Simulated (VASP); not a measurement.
# MgSi10N16 (a cell with a defect) in VASP: notebook, part 2 of 3

VASP 6.6.1.

## 4. Single point, PBE

INCAR

```
PREC = Accurate
ENCUT = 520
EDIFF = 1E-6
ISMEAR = -1
SIGMA = 0.01
LREAL = False
LASPH = True
NELM = 120
ALGO = Normal
ISIF = 2
LWAVE = False
LCHARG = False
GGA = PE
NELECT = 128.0
NBANDS = 80
GGA_COMPAT = False
```

KPOINTS

```
Automatic mesh
0
Gamma
  1 1 1
  0.25 0.25 0.25
```

POSCAR

```
MgSi10N16
1.0
    7.6639217100      0.0000000000      0.0000000000
   -3.8319608600      6.6371509000      0.0000000000
    0.0000000000      0.0000000000      5.8525451500
Si Mg N
10 1 16
Direct
    0.2187031359      0.8428574375      0.3803618670
    0.8260041833      0.5794611360      0.1263279447
    0.1824246249      0.4167065118      0.3767067051
    0.5507810146      0.6880865101      0.3755352490
    0.7664122622      0.1521178312      0.1261481938
    0.2188842485      0.8434253017      0.8670113378
    0.8133387321      0.5689524100      0.6267182749
    0.1824500422      0.4169194044      0.8710678635
    0.5509397851      0.6888993589      0.8746203351
    0.7595388637      0.1547373286      0.6264641974
    0.4170448765      0.2591245891      0.1278944426
    0.3175840086      0.6829790475      0.3705372525
    0.6984503050      0.3291269150      0.1299984845
    0.9621938000      0.6612389964      0.3775094328
    0.2608963107      0.9647788782      0.1240749078
    0.6896239829      0.7061093036      0.1254601171
    0.3961480400      0.4151132077      0.3787029306
    0.0376859300      0.3085430828      0.1235334340
    0.6971307462      0.0091967172      0.3754159846
    0.3173221424      0.6832100201      0.8691531410
    0.6876478855      0.3240081524      0.6311194370
    0.9624244452      0.6619823877      0.8751249019
    0.2638619195      0.9709919357      0.6236136427
    0.6889549377      0.7084661884      0.6252821475
    0.3963670193      0.4162424573      0.8784048424
    0.0351317580      0.3097322979      0.6236978795
    0.6967112465      0.0085276048      0.8768556019
```

Command:

```console
$ cat potpaw_PBE.64/Si/POTCAR potpaw_PBE.64/Mg/POTCAR potpaw_PBE.64/N/POTCAR > POTCAR
$ mpirun -np 1 vasp_std > vasp.out
```

Wall time 7 min (1 thread of Intel Xeon 8259CL, shared host); peak memory 0.45 GiB.

Results (log left out):

| Item | Value |
| --- | --- |
| Free energy | -168.8925 eV |
| Largest force | 0.122 eV/Å |

Forces on the atoms (eV/Å):
```
Si  -0.038 -0.093  0.024
Si  -0.005 -0.029 -0.010
Si  -0.065  0.007 -0.027
Si   0.036 -0.038  0.029
Si   0.059  0.080 -0.005
Si  -0.042 -0.092  0.036
Si  -0.001 -0.020 -0.026
Si  -0.064  0.010 -0.013
Si   0.035 -0.041  0.018
Si   0.051  0.060 -0.039
Mg  -0.009  0.060 -0.011
N   -0.075 -0.017  0.074
N    0.026 -0.012 -0.071
N    0.074  0.096 -0.002
N    0.032 -0.019 -0.029
N   -0.021  0.002  0.035
N    0.022  0.000 -0.052
N   -0.032 -0.079  0.067
N   -0.030  0.059  0.006
N   -0.057 -0.006  0.083
N    0.015  0.009 -0.076
N    0.062  0.079 -0.041
N    0.032  0.027 -0.023
N   -0.021 -0.009  0.030
N    0.060 -0.034 -0.040
N   -0.026 -0.080  0.055
N   -0.016  0.079  0.008
```

Levels at points of the mesh, in eV from the Fermi level:
| k point | band 60 | band 61 | band 62 | band 63 | band 64 | band 65 | band 66 | band 67 | band 68 | band 69 |
| --- | --- | --- | --- | --- | --- | --- | --- | --- | --- | --- |
| (0.25, 0.25, 0.25) | -1.35 | -1.23 | -0.79 | -0.71 | -0.30 | 3.95 | 3.96 | 4.20 | 4.22 | 4.46 |

Caveat: the cell carries a net charge on a neutralising background, which shifts energy and pressure; the cell is charged against a uniform background, so pressure and absolute levels hang on convention.

## 5. Single point, PBE

INCAR

```
PREC     = Accurate       # precision mode
ENCUT    = 520            # plane-wave cutoff, eV
EDIFF    = 1E-6           # SCF threshold, eV
ISMEAR   = -1             # smearing method
SIGMA    = 0.01           # smearing width, eV
LREAL    = False          # projectors in reciprocal space
LASPH    = True           # aspherical terms in the spheres
NELM     = 120            # most SCF steps
ALGO     = Normal         # electronic algorithm
ISIF     = 2              # what is computed and relaxed
LWAVE    = False          # write WAVECAR
LCHARG   = False          # write CHGCAR
GGA      = PE             # functional
NELECT   = 128.0        
NBANDS   = 80             # bands
GGA_COMPAT= False
```

KPOINTS is that of step 4.

POSCAR

```
MgSi10N16
1.0
    7.6639217100      0.0000000000      0.0000000000
   -3.8319608600      6.6371509000      0.0000000000
    0.0000000000      0.0000000000      5.8525451500
Si Mg N
10 1 16
Direct
    0.2453490852      0.8587314174      0.3736955365
    0.8277930594      0.6036199960      0.1295369759
    0.1735574033      0.3948804298      0.3766908146
    0.5205362877      0.6432717990      0.3771490768
    0.7590713806      0.1687555424      0.1317845451
    0.2255096913      0.8329904026      0.8749482266
    0.8295604484      0.6052262575      0.6235980939
    0.1665233934      0.3900291012      0.8767194218
    0.5222509779      0.6462768535      0.8768251878
    0.7614337339      0.1684728910      0.6210296387
    0.4892143852      0.2107797489     -0.1322183734
    0.3043545170      0.6659483966      0.3709686887
    0.7064484400      0.3572618787      0.1241676880
    0.9745251196      0.7057859721      0.3759108121
    0.2969307521      0.9749196752      0.1148596009
    0.6699801453      0.7078364001      0.1256053531
    0.3829916241      0.3880336667      0.3853873729
    0.0279609011      0.2954615662      0.1273370783
    0.6874946057      0.0320905767      0.3763607018
    0.3000585128      0.6557577288      0.8710044723
    0.7111197875      0.3589152990      0.6292388876
    0.9658316139      0.6987184818      0.8769357379
    0.2959644502      0.9736961081      0.6338992532
    0.6705391268      0.7079415657      0.6281896006
    0.3794785868      0.3880645534      0.8836640927
    0.0288479115      0.2939344049      0.6254567724
    0.6791862181      0.0413198380      0.8760728655
```

Potentials or basis: VASP PAW PBE potentials, release 64 (Si, Mg, N).

Command:

```console
$ cat potpaw_PBE.64/Si/POTCAR potpaw_PBE.64/Mg/POTCAR potpaw_PBE.64/N/POTCAR > POTCAR
$ mpirun -np 1 vasp_std > vasp.out
```

OUTCAR:

```text
PREC = Accurate
   ENCUT = 520
   EDIFF = 1E-6
   ISMEAR = -1
   LREAL = False
   LASPH = True
   NELM = 120
   ISIF = 2
   GGA = PE
   NELECT = 128.0

 ion  position               nearest neighbor table
   1  0.245  0.859  0.374-  15 1.70  23 1.70  12 1.75  14 1.80   6 2.92   6 2.94   2 3.14   7 3.14

   2  0.828  0.604  0.130-  13 1.64  22 1.75  16 1.75  14 1.75   7 2.89   4 2.91   9 2.92   7 2.96
                             6 3.04   5 3.10   1 3.14  11 3.21
   3  0.174  0.395  0.377-  17 1.63  26 1.76  18 1.76  12 1.80   4 2.37   8 2.93   8 2.93  10 3.09
                             5 3.11
   4  0.521  0.643  0.377-  17 1.70  12 1.75  24 1.78  16 1.78   3 2.37   2 2.91   7 2.91   9 2.92
[... 736 lines left out ...]
  in kB      469.5397319    407.3867903    319.7091924      8.0127938      0.6685171     -0.3101152
  external PRESSURE =     398.8785716 kB  Pullay stress =       0.0000000 kB

 VOLUME and BASIS-vectors are now :
 -----------------------------------------------------------------------------
  energy-cutoff  :      520.00
  volume of cell :      297.70
      direct lattice vectors                 reciprocal lattice vectors
     7.663921710  0.000000000  0.000000000     0.130481500  0.075333529  0.000000000
    -3.831960860  6.637150900  0.000000000     0.000000000  0.150667058  0.000000000
     0.000000000  0.000000000  5.852545150     0.000000000  0.000000000  0.170865833

 POSITION                                       TOTAL-FORCE (eV/Angst)
 -----------------------------------------------------------------------------------
     -1.41029      5.69953      2.18707        -0.052031     -0.065974      0.030871
      4.03109      4.00632      0.75812        -0.004617     -0.016864     -0.016606
     -0.18304      2.62088      2.20460        -0.024741      0.062029     -0.038551
      1.52436      4.26949      2.20728         0.040438      0.044742     -0.009774
      5.17080      1.12006      0.77128         0.069340      0.012612     -0.029411
     -1.46370      5.52868      5.12067        -0.055779     -0.048586      0.005947
[... 19 lines left out ...]
     -0.90526      1.95089      3.66051        -0.058370     -0.033779      0.050248
      5.04689      0.27425      5.12726         0.006787      0.011084      0.015785
 -----------------------------------------------------------------------------------
    total drift:                               -0.000099     -0.000354      0.000191

  FREE ENERGIE OF THE ION-ELECTRON SYSTEM (eV)
  ---------------------------------------------------
  free  energy   TOTEN  =      -168.7594999525 eV

  energy  without entropy=     -168.7594999525  energy(sigma->0) =     -168.75949995
```

OSZICAR:

```text
N       E                     dE             d eps       ncg     rms          rms(c)
DAV:   1     0.717550425056E+03    0.71755E+03   -0.64243E+04   960   0.148E+03
DAV:   2    -0.151551312554E+03   -0.86910E+03   -0.83916E+03  1208   0.315E+02
DAV:   3    -0.209434617988E+03   -0.57883E+02   -0.57454E+02  1152   0.874E+01
DAV:   4    -0.210730595847E+03   -0.12960E+01   -0.12910E+01  1224   0.134E+01
DAV:   5    -0.210757936380E+03   -0.27341E-01   -0.27303E-01  1128   0.196E+00    0.428E+01
DAV:   6    -0.169197561333E+03    0.41560E+02   -0.16670E+02  1104   0.399E+01    0.187E+01
DAV:   7    -0.169053747358E+03    0.14381E+00   -0.95139E+00  1232   0.110E+01    0.935E+00
DAV:   8    -0.168783385633E+03    0.27036E+00   -0.97074E-01  1144   0.374E+00    0.375E+00
DAV:   9    -0.168748392557E+03    0.34993E-01   -0.19180E-01  1152   0.211E+00    0.696E-01
DAV:  10    -0.168755779432E+03   -0.73869E-02   -0.75242E-02  1120   0.103E+00    0.531E-01
DAV:  11    -0.168757123599E+03   -0.13442E-02   -0.78650E-03  1104   0.422E-01    0.315E-01
DAV:  12    -0.168759052784E+03   -0.19292E-02   -0.40894E-03  1064   0.232E-01    0.990E-02
DAV:  13    -0.168759460772E+03   -0.40799E-03   -0.69205E-04  1200   0.982E-02    0.453E-02
DAV:  14    -0.168759478649E+03   -0.17878E-04   -0.10753E-04  1120   0.455E-02    0.256E-02
DAV:  15    -0.168759494027E+03   -0.15378E-04   -0.61341E-05  1200   0.294E-02    0.138E-02
DAV:  16    -0.168759497222E+03   -0.31943E-05   -0.55357E-06  1120   0.101E-02    0.779E-03
DAV:  17    -0.168759499837E+03   -0.26157E-05   -0.47736E-06   968   0.749E-03    0.313E-03
DAV:  18    -0.168759499952E+03   -0.11518E-06   -0.82316E-07   768   0.409E-03
   1 F= -.16875950E+03 E0= -.16875950E+03  d E =-.176326E-13
```

stdout:

```text
POSCAR found type information on POSCAR SiMgN
 POSCAR found :  3 types and      27 ions
 scaLAPACK will be used
 -----------------------------------------------------------------------------
|                                                                             |
|                                                                             |
|     You have a (more or less) 'large supercell' and for larger cells it     |
|     might be more efficient to use real-space projection operators.         |
|     Therefore, try LREAL= Auto in the INCAR file.                           |
|     Mind: For very accurate calculation, you might also keep the            |
|     reciprocal projection scheme (i.e. LREAL=.FALSE.).                      |
|                                                                             |
 -----------------------------------------------------------------------------

 LDA part: xc-table for (Slater+PW92), standard interpolation
 POSCAR, INCAR and KPOINTS ok, starting setup
 FFT: planning ... GRIDC
 FFT: planning ... GRID_SOFT
 FFT: planning ... GRID
 WAVECAR not read
 entering main loop
 the old and the new charge density differ
 old charge density:   122.00000 new  128.00000
    0.428E+01
```

Wall time 7 min (1 thread of Intel Xeon 8259CL, shared host); peak memory 0.45 GiB.

What came out:

| Quantity | Value |
| --- | --- |
| Free energy | -168.7595 eV |
| Largest force | 0.249 eV/Å |

Forces on the atoms (eV/Å):
```
Si  -0.052 -0.066  0.031
Si  -0.005 -0.017 -0.017
Si  -0.025  0.062 -0.039
Si   0.040  0.045 -0.010
Si   0.069  0.013 -0.029
Si  -0.056 -0.049  0.006
Si  -0.021 -0.041 -0.019
Si  -0.018  0.077 -0.029
Si   0.032  0.082  0.007
Si   0.033  0.012 -0.024
Mg  -0.041  0.007  0.245
N   -0.035  0.032  0.089
N    0.028 -0.060 -0.094
N    0.074  0.006 -0.020
N   -0.008 -0.020 -0.021
N    0.011  0.008  0.047
N    0.053 -0.053 -0.139
N   -0.052 -0.051  0.019
N   -0.011  0.029  0.014
N   -0.041  0.050  0.087
N    0.011 -0.074 -0.064
N    0.057  0.008 -0.017
N   -0.016  0.021 -0.025
N    0.015  0.014  0.036
N    0.008 -0.012 -0.100
N   -0.058 -0.034  0.050
N    0.007  0.011  0.016
```

Levels at points of the mesh, in eV from the Fermi level:
| k point | band 61 | band 62 | band 63 | band 64 | band 65 | band 66 | band 67 | band 68 |
| --- | --- | --- | --- | --- | --- | --- | --- | --- |
| (0.25, 0.25, 0.25) | -1.21 | -1.01 | -0.81 | -0.33 | 3.50 | 3.60 | 4.09 | 4.34 |

Caveat: the cell carries a net charge on a neutralising background, which shifts energy and pressure; the cell is charged against a uniform background, so pressure and absolute levels hang on convention.

[end of part 2 of 3]
